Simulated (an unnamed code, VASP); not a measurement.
**RbCl: VASP beside the unnamed code**

Wanted: the spread between two codes on one cell, functional and k mesh. The cell is taken from a series of runs on this material, whose earlier steps may have relaxed, scaled, displaced or heated it; both programs get it as it stands.

Calculated with the unnamed code; plane waves, with VASP 6.6.1 beside it; single point at LDA.

### 1. Starting point

Symmetry: Fm-3m, No. 225, cubic system. The conventional cell has a = 6.317 Å, b = 6.317 Å, c = 6.317 Å, α = 90.00°, β = 90.00°, γ = 90.00°. Nearest to Rb lie 6 Cl at 3.16 Å. Nearest to Cl lie 6 Rb at 3.16 Å. Farther neighbours and most contacts between anions are not listed.

### 2. VASP: single point, LDA

With cell and atoms fixed, the geometry can't cause a difference; cores, projectors, grids and the points listed under the comparison can.

Lines of VASP's logs that name or quote its potential files are left out.

INCAR

```
SYSTEM = RbCl
PREC = Accurate
ENCUT = 400
EDIFF = 1E-06
NELM = 100
ISMEAR = 0
SIGMA = 0.03
LREAL = .FALSE.
ALGO = Normal
GGA = PW92
NBANDS = 14
LORBIT = 11
LWAVE = .FALSE.
LCHARG = .FALSE.
KPAR = 2
ISIF = 2
```

POSCAR

```
RbCl
1.0
    0.0000000000      3.1585453000      3.1585453000
    3.1585453000      0.0000000000      3.1585453000
    3.1585453000      3.1585453000      0.0000000000
Rb Cl
1 1
Direct
    0.0000000000      0.0000000000      0.0000000000
    0.5000000000      0.5000000000      0.5000000000
```

KPOINTS

```
Automatic mesh
0
Gamma
6 6 6
0 0 0
```

The projector-augmented-wave data sets are Rb_sv and Cl (LDA family, release 64).

Run with:

```bash
mpirun -np 2 vasp_std
```

Numbers of over 12 decimals in the logs are rounded to 6 here.

The log of the run:

```text
[banner, memory and clock lines left out]
running    2 mpi-ranks, on    1 nodes
 distrk:  each k-point on    1 cores,    2 groups
 distr:  one band on    1 cores,    1 groups

 POSCAR found type information on POSCAR RbCl
 POSCAR found :  2 types and       2 ions
|                                                                             |
|               ----> ADVICE to this user running VASP <----                  |
|                                                                             |
|     You enforced a specific xc type in the INCAR file but a different       |
|     [... a line on the potential file left out ...]
|     I HOPE YOU KNOW WHAT YOU ARE DOING!                                     |
|                                                                             |

 LDA part: xc-table for (Slater(with rela. corr.)+PW92), standard interpolation
 POSCAR, INCAR and KPOINTS ok, starting setup
 FFT: planning ... GRIDC
 FFT: planning ... GRID_SOFT
 FFT: planning ... GRID
 WAVECAR not read
 entering main loop
       N       E                     dE             d eps       ncg     rms          rms(c)
DAV:   1     0.726547369967E+02    0.72655E+02   -0.61080E+03   448   0.823E+02
DAV:   2    -0.303345702949E+01   -0.75688E+02   -0.66561E+02   656   0.164E+02
DAV:   3    -0.748640827813E+01   -0.44530E+01   -0.44279E+01   574   0.420E+01
DAV:   4    -0.759784470992E+01   -0.11144E+00   -0.11141E+00   676   0.681E+00
DAV:   5    -0.759873635266E+01   -0.89164E-03   -0.89164E-03   570   0.546E-01    0.392E+00
DAV:   6    -0.729017126105E+01    0.30857E+00   -0.46347E-01   538   0.366E+00    0.302E+00
DAV:   7    -0.725930327531E+01    0.30868E-01   -0.88546E-02   556   0.172E+00    0.155E+00
DAV:   8    -0.725858906401E+01    0.71421E-03   -0.95159E-03   606   0.587E-01    0.160E-01
DAV:   9    -0.725875301469E+01   -0.16395E-03   -0.57961E-04   590   0.134E-01    0.909E-02
DAV:  10    -0.725883016938E+01   -0.77155E-04   -0.70784E-05   486   0.591E-02    0.931E-03
DAV:  11    -0.725883257437E+01   -0.24050E-05   -0.46771E-06   604   0.139E-02    0.395E-03
DAV:  12    -0.725883334538E+01   -0.77101E-06   -0.12713E-06   368   0.794E-03
   1 F= -.72588333E+01 E0= -.72588333E+01  d E =-.582433E-12
```

OUTCAR, selected parts (step 2):

```text
ion  position               nearest neighbor table
   1  0.000  0.000  0.000-   2 3.16   2 3.16   2 3.16   2 3.16   2 3.16   2 3.16
   2  0.500  0.500  0.500-   1 3.16   1 3.16   1 3.16   1 3.16   1 3.16   1 3.16

  LATTYP: Found a face centered cubic cell.
 ALAT       =     6.3170906000

 Subroutine GETGRP returns: Found 48 space group operations
 (whereof 48 operations were pure point group operations)

The static configuration has the point symmetry O_h .

 Found     16 irreducible k-points:

   k-points           NKPTS =     16   k-points in BZ     NKDIM =     16   number of bands    NBANDS=     14

   dimension x,y,z NGX =    30 NGY =   30 NGZ =   30
   dimension x,y,z NGXF=    60 NGYF=   60 NGZF=   60

   ENCUT  =  400.0 eV  29.40 Ry    5.42 a.u.   7.28  7.28  7.28*2*pi/ulx,y,z

   NELECT =      16.0000    total number of electrons

 k-points in reciprocal lattice and weights: Automatic mesh
   0.00000000  0.00000000  0.00000000       0.005
   0.16666667  0.00000000  0.00000000       0.037
   0.33333333  0.00000000  0.00000000       0.037
   0.50000000  0.00000000  0.00000000       0.019
   0.16666667  0.16666667  0.00000000       0.028
   0.33333333  0.16666667  0.00000000       0.111
   0.50000000  0.16666667  0.00000000       0.111
  -0.33333333  0.16666667  0.00000000       0.111
  -0.16666667  0.16666667  0.00000000       0.056
[...]
-0.33333333  0.33333333  0.16666667       0.111
  -0.33333333  0.50000000  0.16666667       0.056

 average (electrostatic) potential at core
       1 -36.3591       2 -98.0174

 E-fermi :  -1.4924

 k-point     1 :       0.0000    0.0000    0.0000
  band No.  band energies     occupation
    ...
      4      -9.2711      2.00000
      5      -9.2711      2.00000
      6      -1.6259      2.00000
      7      -1.6259      2.00000
      8      -1.6259      2.00000
      9       3.3292      0.00000
     10       6.1272      0.00000
     11       6.1272      0.00000
     12       6.1272      0.00000
     13       7.2662      0.00000
    ...

 k-point     2 :       0.1667    0.0000    0.0000
  band No.  band energies     occupation
    ...
      4      -9.2751      2.00000
      5      -9.2534      2.00000
      6      -1.9750      2.00000
      7      -1.7578      2.00000
      8      -1.7578      2.00000
      9       4.0549      0.00000
     10       5.9424      0.00000
     11       6.5232      0.00000
     12       6.5232      0.00000
     13       7.7711      0.00000
    ...

 k-point     3 :       0.3333    0.0000    0.0000
  band No.  band energies     occupation
    ...
      4      -9.2827      2.00000
      5      -9.2190      2.00000
      6      -2.5332      2.00000
      7      -2.0017      2.00000
      8      -2.0017      2.00000
      9       5.4839      0.00000
     10       6.0510      0.00000
     11       7.6284      0.00000
     12       7.6284      0.00000
     13       9.0246      0.00000
    ...

  Total        0.2834441      0.2834441      0.2834441     -0.0000000     -0.0000000      0.0000000
  in kB        7.2058750      7.2058750      7.2058750     -0.0000000     -0.0000000      0.0000000
  external PRESSURE =       7.2058750 kB  Pullay stress =       0.0000000 kB

  energy-cutoff  :      400.00
  volume of cell :       63.02
      direct lattice vectors                 reciprocal lattice vectors
     0.000000000  3.158545300  3.158545300    -0.158300722  0.158300722  0.158300722
     3.158545300  0.000000000  3.158545300     0.158300722 -0.158300722  0.158300722
     3.158545300  3.158545300  0.000000000     0.158300722  0.158300722 -0.158300722

 POSITION                                       TOTAL-FORCE (eV/Angst)
 -----------------------------------------------------------------------------------
      0.00000      0.00000      0.00000        -0.000000      0.000000     -0.000000
      3.15855      3.15855      3.15855         0.000000     -0.000000      0.000000
 -----------------------------------------------------------------------------------
    total drift:                                0.000000      0.000000      0.000000

  FREE ENERGIE OF THE ION-ELECTRON SYSTEM (eV)
  ---------------------------------------------------
  free  energy   TOTEN  =        -7.2588333454 eV

  energy  without entropy=       -7.2588333454  energy(sigma->0) =       -7.25883335

 total charge
# of ion       s       p       d       tot
------------------------------------------
    1        1.943   5.343   0.033   7.319
    2        1.587   3.546   0.000   5.133
--------------------------------------------------
tot          3.530   8.889   0.033  12.452

[... 3 further parts left out ...]
```

The run ends at a pressure of 0.72 GPa.

### 3. The unnamed code: single point, LDA

The unnamed code runs on its default PAW (the set named soft_2) files.

The same cell, functional (in two slightly different forms), mesh and smearing now go to the unnamed code, which takes its cutoff from its data sets.

input.yaml

```yaml
crystal:
  lattice:
    - [0.0, 3.1585453, 3.1585453]
    - [3.1585453, 0.0, 3.1585453]
    - [3.1585453, 3.1585453, 0.0]
  atoms:
    - { symbol: Rb, position: [0.0, 0.0, 0.0] }
    - { symbol: Cl, position: [0.5, 0.5, 0.5] }
hamiltonian:
  xc: lda
  pseudopotentials: { kind: paw }
kpoints:
  mp_grid: { grid: [6, 6, 6] }
scf:
  occupations: { method: gaussian, width: 0.03 }
  n_extra_bands: 4
output:
  forces: true
  stress: true
  eigenvalues: true
  write_density: true
  write_potential: true
  elf: true
  volumetric_format: npy
```

Run with:

```bash
dft run input.yaml --threads 2 --pin off --max-ram 4608MiB --backend cpu --events-out ev --progress --plain --runs-dir out
```

The log of the run:

```text
scf.n_extra_bands = 4 over 8 filled bands (N_el = 16.0): the run solves 12 bands
Engine: dft, aarch64-unknown-linux-gnu
Pseudopotentials: kind: paw
Pseudopotential: Rb, paw, valence charge 9, recommended cutoff 420 eV (normal), Rb.paw
Pseudopotential: Cl, paw, valence charge 7, recommended cutoff 420 eV (normal), Cl.paw
Functional definition: SPW92
  exchange = slater_x
  correlation = pw_c
Crystal: 2 atoms, lattice volume = 63.022 Å³
Basis set: ecut = 420 eV, 1243 PW (Γ)
Bands: 12, of which v1, the nominal top of the filled ones, is band 8 counted from 1 (7 counted from 0)
Symmetry: 48 space group operations
Space group: Fm-3m (ITA 225), of the structure as read, at distance tolerance 4.0e-5 Å
k-points: 16 of 216
Non-local potential: Rb, projectors of the file, l = 0: 3, l = 1: 2, l = 2: 2
Non-local potential: Cl, projectors of the file, l = 0: 2, l = 1: 2, l = 2: 2
PAW form: soft (Blöchl's): semilocal exchange-correlation on the pseudo side does not see the compensation charge
PAW frozen core: Rb, regenerated for the run's functional, and the local potential with it (the file was generated under x = pbe(κ = 0.804, μ = 0.219515), c = pbe(β = 0.066725))
PAW frozen core: Cl, regenerated for the run's functional, and the local potential with it (the file was generated under x = pbe(κ = 0.804, μ = 0.219515), c = pbe(β = 0.066725))
PAW one-centre angular grid: Rb, 110 points (default); XC on 64 Gauss nodes
PAW one-centre angular grid: Cl, 110 points (default); XC on 64 Gauss nodes
Initial density: superposition of atomic densities (neutral atoms: chi_scale 0, normalization atom), corrected by the library's trained network
Initial wavefunctions: pseudopotential atomic-orbital guess
Functional: x = slater, c = lda
SCF iter   1: F=—  HF=-4218.758870 eV  |F-HF|=—  |Δ(HF+E_count)|=         —  Δρ=6.00e-3  dr2=2.54e-2  ethr=1.77e-3  ⟨swp⟩=8.1  Hψ=1372  notcnv=0
preconditioner: auto → none  [insulator: Δε(μ)=4.818 eV  Ē_g=13.685 eV  σ=0.030 eV  W_gap=1.00  n_scr=14 (ndim 8)  ℏωp=17.5 eV  f_vac=0.065  D(μ)=0.00/eV (n_scr^D=0)  ε∞_Penn≈2.6]
SCF iter   2: F=—  HF=-4218.752227 eV  |F-HF|=—  |Δ(HF+E_count)|=   6.64e-3  Δρ=2.79e-3  dr2=2.58e-3  ethr=1.58e-4  ⟨swp⟩=2.6  Hψ=435  notcnv=0
SCF iter   3: F=—  HF=-4218.751565 eV  |F-HF|=—  |Δ(HF+E_count)|=   6.62e-4  Δρ=1.14e-3  dr2=4.74e-4  ethr=1.61e-5  ⟨swp⟩=2.0  Hψ=240  notcnv=0
SCF iter   4: F=—  HF=-4218.751452 eV  |F-HF|=—  |Δ(HF+E_count)|=   1.13e-4  Δρ=4.84e-5  dr2=6.22e-7  ethr=2.96e-6  ⟨swp⟩=1.0  Hψ=192  notcnv=0
SCF iter   5: F=—  HF=-4218.751443 eV  |F-HF|=—  |Δ(HF+E_count)|=   9.19e-6  Δρ=1.12e-5  dr2=5.78e-8  ethr=3.89e-9  ⟨swp⟩=2.8  Hψ=407  notcnv=0
SCF iter   6: F=-4218.751443 eV  HF=-4218.751443 eV  |F-HF|=2.06e-10  |Δ(HF+E_count)|=   2.45e-8  Δρ=4.73e-6  dr2=2.97e-9  ethr=3.61e-10  ⟨swp⟩=7.2  Hψ=1229  notcnv=0
SCF 1 converged in 6 iterations: F = -4218.751443 eV  dr2 = 2.97e-9
  greatest PAW one-centre occupation: 0.974 electrons in one spin orbital (limit 2), on the Rb atom at site 0 (counted from 0), in its partial waves of l = 0
SCF converged after 6 iterations
Free energy (F): -4218.751443 eV
Harris-Foulkes:  -4218.751443 eV  (|F-HF|=2.06e-10)
Internal energy: -4218.751443 eV  (E = F + TS)
E sigma→0 (E₀):  -4218.751443 eV
Fermi energy:    4.083390 eV
--- Per-component energies (eV) ---
  E_band       = -94.511005
  E_kinetic    = 355.928391
  E_local      = -763.418980  (includes V_loc(G=0)·N_el)
  E_nonlocal   = 207.781560
  E_hartree    = 201.316819
  E_xc         = -236.093398
  E_vxc        = -259.295387  (∫ρ·V_xc dr)
  E_paw        = -3148.914661  (= ΣΔE_a)
  E_vpaw       = -38.140425  (= ΣTr[D̂ρ^β])
  E_aug_tail   = 0.000097  (compensation charges beyond the density's cutoff)
  E_ewald      = -835.813022
  E_core_change = 0.461751  (= ΣΔE_core)
  E_smearing   = -0.000000  (= −TS)
  E_closure    = -0.000000  (closes the sum)
  Σ components = -4218.751443   (vs F -4218.751443, Δ=0.00e0)
--- Forces (eV/Å), atoms counted from 1 ---
  atom   1  Rb    -0.00000000     0.00000000     0.00000000
  atom   2  Cl     0.00000000    -0.00000000    -0.00000000
  max |Σ_I F_I| component: 1.19e-29 eV/Å
--- Stress (GPa, compression-positive) ---
        0.669452       0.000000       0.000000
       -0.000000       0.669452      -0.000000
        0.000000       0.000000       0.669452
  P = ⅓ Tr σ = 0.6695 GPa (6.695 kbar)
--- Band table (eV; the first three rows and the last of 16) ---
  k-point 0: bands = [... 4 lower, -6.0345, 1.6100, 1.6100, 1.6100, 6.5566, 9.3578, 9.3578, 9.3578]
  k-point 1: bands = [... 4 lower, -6.0175, 1.2617, 1.4795, 1.4795, 7.2835, 9.1721, 9.7512, 9.7512]
  k-point 2: bands = [... 4 lower, -5.9843, 0.7053, 1.2379, 1.2379, 8.7123, 9.2842, 10.8527, 10.8527]
  k-point 15: bands = [... 4 lower, -6.0540, 1.1328, 1.3333, 1.4357, 8.1588, 10.1409, 10.6885, 11.7443]
```

The job ended after 1.4 s (2 threads of Arm Neoverse N1, shared host; peak memory 0.26 GiB).

In the SCF lines HF is the Harris–Foulkes energy and dr2 the Hartree energy of the density residual, in eV; the loop may stop once dr2 is under the threshold and the program's other checks hold. Hψ counts applications of the Hamiltonian.

The run ends at a pressure of 0.67 GPa.

### 4. Comparison

Known differences besides the potentials themselves: the cutoff is 420 eV in the unnamed code and 400 eV in VASP; VASP's log shows a relativistic correction to its local exchange, the unnamed code's none. Total energies have different zeros and are not compared.

Compared:

```tsv
quantity	unnamed code	VASP	difference
pressure (GPa)	0.67	0.72	-0.05
gap on the k mesh (eV)	4.947	4.955	-0.009
```

A gap on the mesh is an upper bound, since the band edges may lie between its points.

### 5. What the set-up changes

Further runs change the set-up of one program: the unnamed code's method, potentials or start, or VASP's data sets, cutoff or form of LDA. The table gives the unnamed code less VASP for each quantity, since a change that brings one quantity closer may part another.

```tsv
run	pressure (GPa)	gap on the k mesh (eV)
as above	-0.051	-0.0085
VASP with the data sets Rb_sv_GW and Cl_GW, a cutoff of 520 eV and GGA = CA, the Perdew-Zunger form of LDA	0.0051	-0.012
VASP with the data sets Rb_sv and Cl_h, a cutoff of 660 eV and GGA = CA, the Perdew-Zunger form of LDA	-0.094	-0.0059
```

### 6. What came out

| Item | Value |
| --- | --- |
| difference in gap on the k mesh (single point, LDA) | -0.0085 eV |

The difference in gap on the k mesh is -0.0085 eV (single point, LDA), within the 0.08 eV picked in this series as the mark of a large difference. Single point, LDA, VASP with the data sets Rb_sv_GW and Cl_GW, a cutoff of 520 eV and GGA = CA, the Perdew-Zunger form of LDA: the difference in pressure goes from -0.051 to 0.0051 GPa; the difference in gap on the k mesh goes from -0.0085 to -0.012 eV. Single point, LDA, VASP with the data sets Rb_sv and Cl_h, a cutoff of 660 eV and GGA = CA, the Perdew-Zunger form of LDA: the difference in pressure goes from -0.051 to -0.094 GPa; the difference in gap on the k mesh goes from -0.0085 to -0.0059 eV. Such differences can come from data sets, numerical settings and the points named under the comparisons, not from the functional's error against experiment.

[Lines on the potential files, build, host, timing and source positions are cut from VASP's logs without a mark.]

[Logs are printed without paths, hosts, clocks, repeated set-up lines and the standing remarks that a program may print on its own settings, such as how far it seeks lower states.]

[Hosts, paths, dates, database ids (printed as entryN), source tags and the programs' standing remarks are cut or masked in the printed files.]
